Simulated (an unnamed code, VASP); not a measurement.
# Cross-check of ZrO2 (Cubic zirconia) between VASP and the unnamed code

Aim: how closely do two programs agree when they are given the same cell, functional and k mesh? Of the first pair: The structure shown is the end of the unnamed-code relaxation below.

Program: the unnamed code. Level of theory: plane waves, with VASP 6.6.1 beside it; LDA. Results are calculated unless marked as measured.

**1. Starting point**

The structure is orthorhombic, space group Immm (No. 71). Conventional cell: a = 3.519 Å, b = 3.577 Å, c = 5.030 Å, α = 90.00°, β = 90.00°, γ = 90.00°. Nearest to O lie 4 Zr at 2.17 to 2.18 Å. Nearest to Zr lie 8 O at 2.17 to 2.18 Å. Farther neighbours and most contacts between anions are not listed.

**2. The unnamed code: relaxation, LDA**

The unnamed code runs on its PAW soft_1 files.

This run makes the geometry at which the two programs are then compared.

File input.yaml:

```yaml
crystal:
  lattice:
    - [-0.0125661844, 2.5006706869, 2.5132368713]
    - [2.5006706869, -0.0125661844, 2.5132368713]
    - [2.4881045026, 2.4881045026, 0.0]
  atoms:
    - { symbol: O, position: [0.25, 0.25, 0.25] }
    - { symbol: O, position: [0.75, 0.75, 0.75] }
    - { symbol: Zr, position: [0.0, 0.0, 0.0] }
  conventional_axes: [[0, 0, 1], [1, -1, 0], [1, 1, -1]]
kpoints:
  mp_grid: { grid: [8, 8, 8] }
hamiltonian:
  xc: lda
  pseudopotentials: { kind: paw, paw: { folder: soft_1 }, xc_functional: pbe }
scf:
  occupations: { method: fixed }
output:
  forces: true
  stress: true
  eigenvalues: true
relax:
  adjacent_minimum: "off"
  f_tol: 0.001
  max_steps: 60
  cell: { stress_tol: 0.01, fix: [a, angles] }
```

The run is started by

```sh
$ dft run input.yaml --threads 4 --pin off --max-ram 10240MiB --backend cpu --events-out ev --progress --plain --runs-dir out
```

Numbers of over 12 decimals in the logs are rounded to 6 here.

The log of the run:

```text
Engine: dft, x86_64-unknown-linux-gnu
Pseudopotentials: kind: paw
Pseudopotential: O, paw, valence charge 6, recommended cutoff 420 eV (normal), soft_1/O.paw
Pseudopotential: Zr, paw, valence charge 12, recommended cutoff 420 eV (normal), soft_1/Zr.paw
Functional definition: SPW92
  exchange = slater_x
  correlation = pw_c
Crystal: 3 atoms, lattice volume = 31.432 Å³
Basis set: ecut = 420 eV, 609 PW (Γ)
Bands: 16, of which v1, the nominal top of the filled ones, is band 12 counted from 1 (11 counted from 0)
Symmetry: 8 space group operations
Space group: Immm (ITA 71), of the structure as read, at distance tolerance 3.2e-5 Å
k-points: 95 of 512
Non-local potential: O, projectors of the file, l = 0: 2, l = 1: 2, l = 2: 1
Non-local potential: Zr, projectors of the file, l = 0: 3, l = 1: 2, l = 2: 2, l = 3: 1
PAW form: soft (Blöchl's): semilocal exchange-correlation on the pseudo side does not see the compensation charge
PAW frozen core: O, regenerated for the run's functional, and the local potential with it (the file was generated under x = pbe(κ = 0.804, μ = 0.219515), c = pbe(β = 0.066725))
PAW frozen core: Zr, regenerated for the run's functional, and the local potential with it (the file was generated under x = pbe(κ = 0.804, μ = 0.219515), c = pbe(β = 0.066725))
PAW one-centre angular grid: O, 110 points (default); XC on 64 Gauss nodes
PAW one-centre angular grid: Zr, 590 points (default); XC on 64 Gauss nodes
Initial density: superposition of atomic densities (chi_scale 0.1, normalization cell, long waves kept (reshape's long-wave potential 0.00 eV rms))
Initial wavefunctions: pseudopotential atomic-orbital guess
Functional: x = slater, c = lda
SCF iter   1: F=—  HF=-5193.757800 eV  |F-HF|=—  |Δ(HF+E_count)|=         —  Δρ=5.72e-2  dr2=9.62e-1  ethr=3.10e-3  ⟨swp⟩=4.0  Hψ=6738  notcnv=0  defer=189
preconditioner: auto → none  [insulator: Δε(μ)=3.744 eV  Ē_g=17.688 eV  n_scr=14 (ndim 8)  ℏωp=31.1 eV  f_vac=0.000  ε∞_Penn≈4.1]
SCF iter   2: F=—  HF=-5193.603202 eV  |F-HF|=—  |Δ(HF+E_count)|=   1.55e-1  Δρ=3.67e-2  dr2=2.26e-1  ethr=3.10e-3  ⟨swp⟩=2.6  Hψ=3091  notcnv=0  defer=190
SCF iter   3: F=—  HF=-5193.593022 eV  |F-HF|=—  |Δ(HF+E_count)|=   1.02e-2  Δρ=1.76e-2  dr2=1.08e-1  ethr=9.43e-4  ⟨swp⟩=2.1  Hψ=2455  notcnv=0  defer=190
SCF iter   4: F=—  HF=-5193.574237 eV  |F-HF|=—  |Δ(HF+E_count)|=   1.88e-2  Δρ=2.70e-3  dr2=1.07e-3  ethr=4.50e-4  ⟨swp⟩=2.0  Hψ=2315  notcnv=0  defer=190
SCF iter   5: F=—  HF=-5193.574678 eV  |F-HF|=—  |Δ(HF+E_count)|=   4.42e-4  Δρ=3.29e-4  dr2=1.72e-5  ethr=4.47e-6  ⟨swp⟩=2.0  Hψ=2932  notcnv=0  defer=190
SCF iter   6: F=—  HF=-5193.574681 eV  |F-HF|=—  |Δ(HF+E_count)|=   2.94e-6  Δρ=8.42e-5  dr2=2.65e-6  ethr=7.16e-8  ⟨swp⟩=2.0  Hψ=2604  notcnv=0  defer=15
SCF iter   7: F=—  HF=-5193.574680 eV  |F-HF|=—  |Δ(HF+E_count)|=   6.93e-7  Δρ=1.84e-5  dr2=1.28e-7  ethr=1.10e-8  ⟨swp⟩=2.9  Hψ=2757  notcnv=0  defer=17
SCF iter   8: F=-5193.574680 eV  HF=-5193.574680 eV  |F-HF|=1.27e-9  |Δ(HF+E_count)|=   3.50e-8  Δρ=2.06e-6  dr2=1.54e-9  ethr=4.17e-10  ⟨swp⟩=6.3  Hψ=6620  notcnv=0
SCF 1 converged in 8 iterations: F = -5193.574680 eV  dr2 = 1.54e-9
  greatest PAW one-centre occupation: 0.994 electrons in one spin orbital (limit 2), on the Zr atom at site 2 (counted from 0), in its partial waves of l = 0
relax step   1: F+E_penalty+E_count = -5193.57468030 eV  Δ(F+E_penalty+E_count) = +0.000e0 eV  max|allowed force component| = 8.430e-2 eV/Å  Δτ_max = 0.0000 Å  P = +2.797 GPa  Ω = 31.432 Å³  fix = [a, alpha, beta, gamma]  reactions: a +4.684 GPa  (8 SCF iters, dr2 threshold 1.00e-7 eV, accepted)
[...]
relax step   4: F+E_penalty+E_count = -5193.57593696 eV  Δ(F+E_penalty+E_count) = -7.635e-5 eV  max|allowed force component| = 4.684e-4 eV/Å  Δτ_max = 0.0001 Å  P = +0.812 GPa  Ω = 31.650 Å³  energy of the carried Pulay correction = -8.825e-4 eV  fix = [a, alpha, beta, gamma]  reactions: a +2.435 GPa  (3 SCF iters, dr2 threshold 3.00e-7 eV, accepted)
[...]
relax step   5: F+E_penalty+E_count = -5193.57683083 eV  Δ(F+E_penalty+E_count) = -8.939e-4 eV  max|allowed force component| = 3.868e-4 eV/Å  Δτ_max = 0.0000 Å  P = +0.864 GPa  Ω = 31.650 Å³  fix = [a, alpha, beta, gamma]  reactions: a +2.468 GPa  stress off target by 9.10e-2 GPa on what of the cell is left free  SCF on the basis re-selected at this cell (its energy is not comparable with the rows above)  (6 SCF iters)
[...]
relax step   6: F+E_penalty+E_count = -5193.57680573 eV  Δ(F+E_penalty+E_count) = +2.510e-5 eV  max|allowed force component| = 2.120e-4 eV/Å  Δτ_max = 0.0001 Å  P = +0.807 GPa  Ω = 31.657 Å³  energy of the carried Pulay correction = -2.696e-5 eV  fix = [a, alpha, beta, gamma]  reactions: a +2.413 GPa  (3 SCF iters, dr2 threshold 2.07e-8 eV, accepted)
[...]
relax step   7: F+E_penalty+E_count = -5193.57683672 eV  Δ(F+E_penalty+E_count) = -3.099e-5 eV  max|allowed force component| = 1.808e-4 eV/Å  Δτ_max = 0.0000 Å  P = +0.807 GPa  Ω = 31.657 Å³  fix = [a, alpha, beta, gamma]  reactions: a +2.413 GPa  stress off target by 6.65e-3 GPa on what of the cell is left free  SCF on the basis re-selected at this cell (its energy is not comparable with the rows above)  (5 SCF iters)
basis re-selected at this cell: Δ(F+E_penalty+E_count) = -3.099e-5 eV, ΔP = +0.000 GPa vs the last step (what re-selecting the basis moved, of the pressure what is left beyond the Pulay correction that the steps carried, after the strain that the cell walked since its last selection, with what the two solves' SCF thresholds leave and, on support functions, any second-order correction that the steps lacked; it is no m [...]
SCF converged after 5 iterations
Free energy (F): -5193.576837 eV
Harris-Foulkes:  -5193.576837 eV  (|F-HF|=1.82e-12)
Internal energy: -5193.576837 eV  (E = F + TS)
E sigma→0 (E₀):  -5193.576837 eV
Fermi energy:    12.417299 eV
--- Per-component energies (eV) ---
  E_band       = -52.868518
  E_kinetic    = 656.659175
  E_local      = -1084.039226  (includes V_loc(G=0)·N_el)
  E_nonlocal   = 184.544338
  E_hartree    = 371.465993
  E_xc         = -297.270360
  E_vxc        = -367.291332  (∫ρ·V_xc dr)
  E_paw        = -3161.955393  (= ΣΔE_a)
  E_vpaw       = -185.675045  (= ΣTr[D̂ρ^β])
  E_aug_tail   = 0.001583  (compensation charges beyond the density's cutoff)
  E_ewald      = -1863.547190
  E_core_change = 0.564243  (= ΣΔE_core)
  E_smearing   = -0.000000  (= −TS)
  E_closure    = 0.000000  (closes the sum)
  Σ components = -5193.576837   (vs F -5193.576837, Δ=0.00e0)
--- Forces (eV/Å), atoms counted from 1 ---
  atom   1  O      0.00000000     0.00000000    -0.00018082
  atom   2  O     -0.00000000    -0.00000000     0.00018082
  atom   3  Zr     0.00000000    -0.00000000     0.00000000
  max |Σ_I F_I| component: 1.73e-18 eV/Å
--- Stress (GPa, compression-positive) ---
        1.209635       1.202987       0.000000
        1.202987       1.209635       0.000000
        0.000000       0.000000       0.001951
  P = ⅓ Tr σ = 0.8071 GPa (8.071 kbar)
--- Band table (eV; the first three rows and the last of 95) ---
  k-point 0: bands = [... 8 lower, 6.9202, 11.8281, 11.8427, 11.8811, 15.7516, 15.7815, 19.0814, 22.2539]
  k-point 1: bands = [... 8 lower, 7.3763, 11.4591, 11.5297, 11.5642, 16.0876, 16.1008, 19.5484, 21.7685]
  k-point 2: bands = [... 8 lower, 8.4456, 10.7101, 11.0251, 11.0284, 16.5408, 16.5768, 19.4249, 21.5248]
  k-point 94: bands = [... 8 lower, 9.2210, 10.7540, 10.9139, 12.3889, 16.2072, 17.2841, 18.6223, 19.9321]
--- Relaxed structure (5 steps of the walk, 5 accepted, 2 SCFs on fresh bases) ---
  F+E_penalty+E_count = -5193.57683672 eV   max|allowed force component| = 1.808e-4 eV/Å   (the final SCF, on the basis selected at the relaxed cell)
  cell:  # Å, volume = 31.6566 Å³
    - [-0.020575, 2.508679, 2.515203]
    - [2.508679, -0.020575, 2.515203]
    - [2.4881045026, 2.4881045026, 4.950005961067916e-11]
  atoms:
    - { symbol: O, position: [0.251323, 0.251323, 0.248677] }
    - { symbol: O, position: [0.748677, 0.748677, 0.751323] }
    - { symbol: Zr, position: [0, 0, 0] }
```

Run time: 26 s. Hardware: 4 threads of Intel Xeon at 2.50GHz (Skylake/Cascade Lake), shared host; peak memory 0.38 GiB.

**3. VASP: single point, LDA, cell relaxed in part, pair 1**

The same cell, functional (in two slightly different forms) and mesh now go to VASP, with its own data sets.

Lines of VASP's logs that name or quote its potential files are left out.

File INCAR:

```
SYSTEM = ZrO2
PREC = Accurate
ENCUT = 600
EDIFF = 1E-06
NELM = 120
ISMEAR = 0
SIGMA = 0.01
LREAL = .FALSE.
ALGO = Normal
GGA = CA
NBANDS = 18
LASPH = .TRUE.
LORBIT = 11
LWAVE = .FALSE.
LCHARG = .FALSE.
ISIF = 2
GGA_COMPAT = .FALSE.
EFERMI = MIDGAP
KPAR = 2
```

File POSCAR:

```
ZrO2
1.0
   -0.0205748303      2.5086793328      2.5152028716
    2.5086793328     -0.0205748303      2.5152028716
    2.4881045026      2.4881045026      0.0000000000
O Zr
2 1
Direct
    0.2513233229      0.2513233229      0.2486766771
    0.7486766771      0.7486766771      0.7513233229
    0.0000000000      0.0000000000      0.0000000000
```

File KPOINTS:

```
Automatic mesh
0
Gamma
8 8 8
0 0 0
```

PAW data sets: O and Zr_sv (LDA family, release 64).

The run is started by

```sh
$ mpirun -np 2 vasp_std
```

The log of the run:

```text
[banner, memory and clock lines left out]
running    2 mpi-ranks, on    1 nodes
 distrk:  each k-point on    1 cores,    2 groups
 distr:  one band on    1 cores,    1 groups

 POSCAR found type information on POSCAR O Zr
 POSCAR found :  2 types and       3 ions
 LDA part: xc-table for (Slater(with rela. corr.)+CA(PZ))
 , standard interpolation
 POSCAR, INCAR and KPOINTS ok, starting setup
 FFT: planning ... GRIDC
 FFT: planning ... GRID_SOFT
 FFT: planning ... GRID
 WAVECAR not read
 entering main loop
       N       E                     dE             d eps       ncg     rms          rms(c)
DAV:   1     0.203380282569E+03    0.20338E+03   -0.15737E+04  3420   0.154E+03
DAV:   2    -0.271863687947E+02   -0.23057E+03   -0.22434E+03  4216   0.384E+02
DAV:   3    -0.371675124952E+02   -0.99811E+01   -0.99381E+01  4598   0.772E+01
DAV:   4    -0.374808561181E+02   -0.31334E+00   -0.31312E+00  4752   0.105E+01
DAV:   5    -0.374854130798E+02   -0.45570E-02   -0.45568E-02  4356   0.127E+00    0.267E+01
DAV:   6    -0.315252502607E+02    0.59602E+01   -0.24544E+01  3584   0.413E+01    0.983E+00
DAV:   7    -0.314336937411E+02    0.91557E-01   -0.13076E+00  4642   0.841E+00    0.767E+00
DAV:   8    -0.313741294067E+02    0.59564E-01   -0.23655E-01  3520   0.455E+00    0.116E+00
DAV:   9    -0.313693530602E+02    0.47763E-02   -0.31206E-02  4000   0.133E+00    0.481E-01
DAV:  10    -0.313693673408E+02   -0.14281E-04   -0.41465E-03  3550   0.656E-01    0.241E-01
DAV:  11    -0.313692983349E+02    0.69006E-04   -0.91312E-04  3452   0.299E-01    0.860E-02
DAV:  12    -0.313692677929E+02    0.30542E-04   -0.11799E-04  3632   0.972E-02    0.740E-03
DAV:  13    -0.313692678066E+02   -0.13713E-07   -0.27998E-06  4096   0.159E-02
   1 F= -.31369268E+02 E0= -.31369268E+02  d E =0.000000E+00
```

Hardware: 2 MPI ranks of Intel Xeon Platinum 8488C (Sapphire Rapids), shared host.

From OUTCAR (step 3):

```text
ion  position               nearest neighbor table
   1  0.251  0.251  0.249-   3 2.17   3 2.17   3 2.18   3 2.18
   2  0.749  0.749  0.751-   3 2.17   3 2.17   3 2.18   3 2.18
   3  0.000  0.000  0.000-   1 2.17   2 2.17   2 2.17   1 2.17   2 2.18   2 2.18   1 2.18   1 2.18

  LATTYP: Found a body centered orthorhombic cell.
 ALAT       =     3.5187111322
 B/A-ratio  =     1.0165385579
 C/A-ratio  =     1.4296160026

 Subroutine GETGRP returns: Found  8 space group operations
 (whereof  8 operations were pure point group operations)

The static configuration has the point symmetry D_2h.

 Found     95 irreducible k-points:

   k-points           NKPTS =     95   k-points in BZ     NKDIM =     95   number of bands    NBANDS=     18

   dimension x,y,z NGX =    28 NGY =   28 NGZ =   28
   dimension x,y,z NGXF=    56 NGYF=   56 NGZF=   56

   ENCUT  =  600.0 eV  44.10 Ry    6.64 a.u.   7.10  7.10  7.03*2*pi/ulx,y,z

   NELECT =      24.0000    total number of electrons

 k-points in reciprocal lattice and weights: Automatic mesh
   0.00000000  0.00000000  0.00000000       0.002
   0.12500000  0.00000000  0.00000000       0.008
   0.25000000  0.00000000  0.00000000       0.008
   0.37500000  0.00000000  0.00000000       0.008
   0.50000000  0.00000000  0.00000000       0.004
   0.12500000  0.12500000  0.00000000       0.004
   0.25000000  0.12500000  0.00000000       0.008
   0.37500000  0.12500000  0.00000000       0.008
   0.50000000  0.12500000  0.00000000       0.008
[...]
0.25000000  0.25000000  0.50000000       0.004
  -0.25000000  0.25000000  0.50000000       0.004

 average (electrostatic) potential at core
       1 -67.2369       2 -67.2369       3 -74.9884

 E-fermi :   9.0775

 k-point     1 :       0.0000    0.0000    0.0000
  band No.  band energies     occupation
    ...
      8       1.8864      2.00000
      9       1.9175      2.00000
     10       6.8325      2.00000
     11       6.8473      2.00000
     12       6.8856      2.00000
     13      10.7345      0.00000
     14      10.7644      0.00000
     15      14.1032      0.00000
     16      17.2560      0.00000
     17      17.2962      0.00000
    ...

 k-point     2 :       0.1250    0.0000    0.0000
  band No.  band energies     occupation
    ...
      8       2.0740      2.00000
      9       2.3216      2.00000
     10       6.4850      2.00000
     11       6.5536      2.00000
     12       6.5585      2.00000
     13      11.0483      0.00000
     14      11.0846      0.00000
     15      14.5641      0.00000
     16      16.6722      0.00000
     17      17.0204      0.00000
    ...

 k-point     3 :       0.2500    0.0000    0.0000
  band No.  band energies     occupation
    ...
      8       2.4531      2.00000
      9       3.3866      2.00000
     10       5.7507      2.00000
     11       6.0263      2.00000
     12       6.0561      2.00000
     13      11.4889      0.00000
     14      11.5459      0.00000
     15      14.4080      0.00000
     16      16.5422      0.00000
     17      16.6298      0.00000
    ...

  Total        0.3506875      0.3506875      0.1123926      0.2440163     -0.0000000     -0.0000000
  in kB       17.7487072     17.7487072      5.6883207     12.3499532     -0.0000000     -0.0000000
  external PRESSURE =      13.7285784 kB  Pullay stress =       0.0000000 kB

  energy-cutoff  :      600.00
  volume of cell :       31.66
      direct lattice vectors                 reciprocal lattice vectors
    -0.020574830  2.508679333  2.515202872    -0.197686736  0.197686736  0.198791122
     2.508679333 -0.020574830  2.515202872     0.197686736 -0.197686736  0.198791122
     2.488104503  2.488104503  0.000000000     0.200956190  0.200956190 -0.198791122

 POSITION                                       TOTAL-FORCE (eV/Angst)
 -----------------------------------------------------------------------------------
      1.24405      1.24405      1.26426        -0.000000     -0.000000      0.003117
      3.73216      3.73216      3.76615         0.000000      0.000000     -0.003117
      0.00000      0.00000      0.00000         0.000000      0.000000      0.000000
 -----------------------------------------------------------------------------------
    total drift:                               -0.000000     -0.000000      0.000000

  FREE ENERGIE OF THE ION-ELECTRON SYSTEM (eV)
  ---------------------------------------------------
  free  energy   TOTEN  =       -31.3692678066 eV

  energy  without entropy=      -31.3692678066  energy(sigma->0) =      -31.36926781

 total charge
# of ion       s       p       d       tot
------------------------------------------
    1        1.551   3.543   0.000   5.094
    2        1.551   3.543   0.000   5.094
    3        2.180   6.065   1.381   9.626
--------------------------------------------------
tot          5.282  13.151   1.381  19.814

[... 3 further parts left out ...]
```

The run ends at a pressure of 1.37 GPa, with forces up to 0.0031 eV/Å.

**4. Differences**

Known differences besides the potentials themselves: the two LDA forms differ slightly; fixed occupations in the unnamed code, narrow Gaussian smearing in VASP; the cutoff is 420 eV in the unnamed code and 600 eV in VASP; VASP's log shows a relativistic correction to its local exchange, the unnamed code's none; the unnamed code's pressure holds a Pulay correction, VASP's none. Total energies have different zeros and are not compared.

Compared:

```csv
quantity,unnamed code,VASP,difference
pressure (GPa),0.81,1.37,-0.57
gap on the k mesh (eV),3.334,3.314,+0.020
```

The largest component of a force difference here is 3 meV/Å. A gap on the mesh is an upper bound, since the band edges may lie between its points.

**5. The unnamed code: relaxation, LDA**

The two programs are compared at the cell with which this relaxation starts, whose forces are those of its first step. The cell compared in this pair holds 31.24 Å³, against 31.66 Å³ for the pair before.

The structure compared here is the start of the unnamed-code relaxation; VASP solves that cell, so the two are compared at the walk's first step.

input.yaml, the sections that differ from step 2:

```yaml
crystal:
  lattice:
    - [-0.0538774052, 2.4917171704, 2.5173951352]
    - [2.4917171704, -0.0538774052, 2.5173951352]
    - [2.4378397652, 2.4378397652, 0.0]
  atoms:
    - { symbol: O, position: [0.2526950117, 0.2526950117, 0.2473049883] }
    - { symbol: O, position: [0.7473049883, 0.7473049883, 0.7526950117] }
    - { symbol: Zr, position: [0.0, 0.0, 0.0] }
  conventional_axes: [[0, 0, 1], [1, -1, 0], [1, 1, -1]]
# kpoints, hamiltonian, scf, output, relax: as in step 2
```

The run is started by

```sh
$ dft run input.yaml --threads 4 --pin off --max-ram 10240MiB --backend cpu --events-out ev --progress --plain --runs-dir out
```

The log of the run:

```text
[...]
Crystal: 3 atoms, lattice volume = 31.245 Å³
Basis set: ecut = 420 eV, 599 PW (Γ)
Bands: 16, of which v1, the nominal top of the filled ones, is band 12 counted from 1 (11 counted from 0)
Symmetry: 8 space group operations
[...]
k-points: 95 of 512
[...]
--- Relaxed structure (5 steps of the walk, 5 accepted, 2 SCFs on fresh bases) ---
[...]
cell:  # Å, volume = 31.4776 Å³
    - [-0.062132, 2.499972, 2.519821]
    - [2.499972, -0.062132, 2.519821]
    - [2.4378397652, 2.4378397652, -2.0722297564115034e-19]
  atoms:
    - { symbol: O, position: [0.254097, 0.254097, 0.245903] }
    - { symbol: O, position: [0.745903, 0.745903, 0.754097] }
    - { symbol: Zr, position: [0, 0, 0] }
[key lines of the parts left out:]
SCF converged after 6 iterations
Free energy (F): -5193.557044 eV
Fermi energy:    12.525317 eV
P = ⅓ Tr σ = 2.5165 GPa (25.165 kbar)
```

It took 21 s on 4 threads of Intel Xeon at 2.50GHz (Skylake/Cascade Lake), shared host; peak memory 0.38 GiB.

(Continued in part 2 of 2.)

[Lines on the potential files, build, host, timing and source positions are cut from VASP's logs without a mark.]

[Logs are printed without paths, hosts, clocks, repeated set-up lines and the standing remarks that a program may print on its own settings, such as how far it seeks lower states.]

[Hosts, paths, dates, database ids (printed as entryN), source tags and the programs' standing remarks are cut or masked in the printed files.]

[VASP runs that did not converge can be left out without a line of their own.]
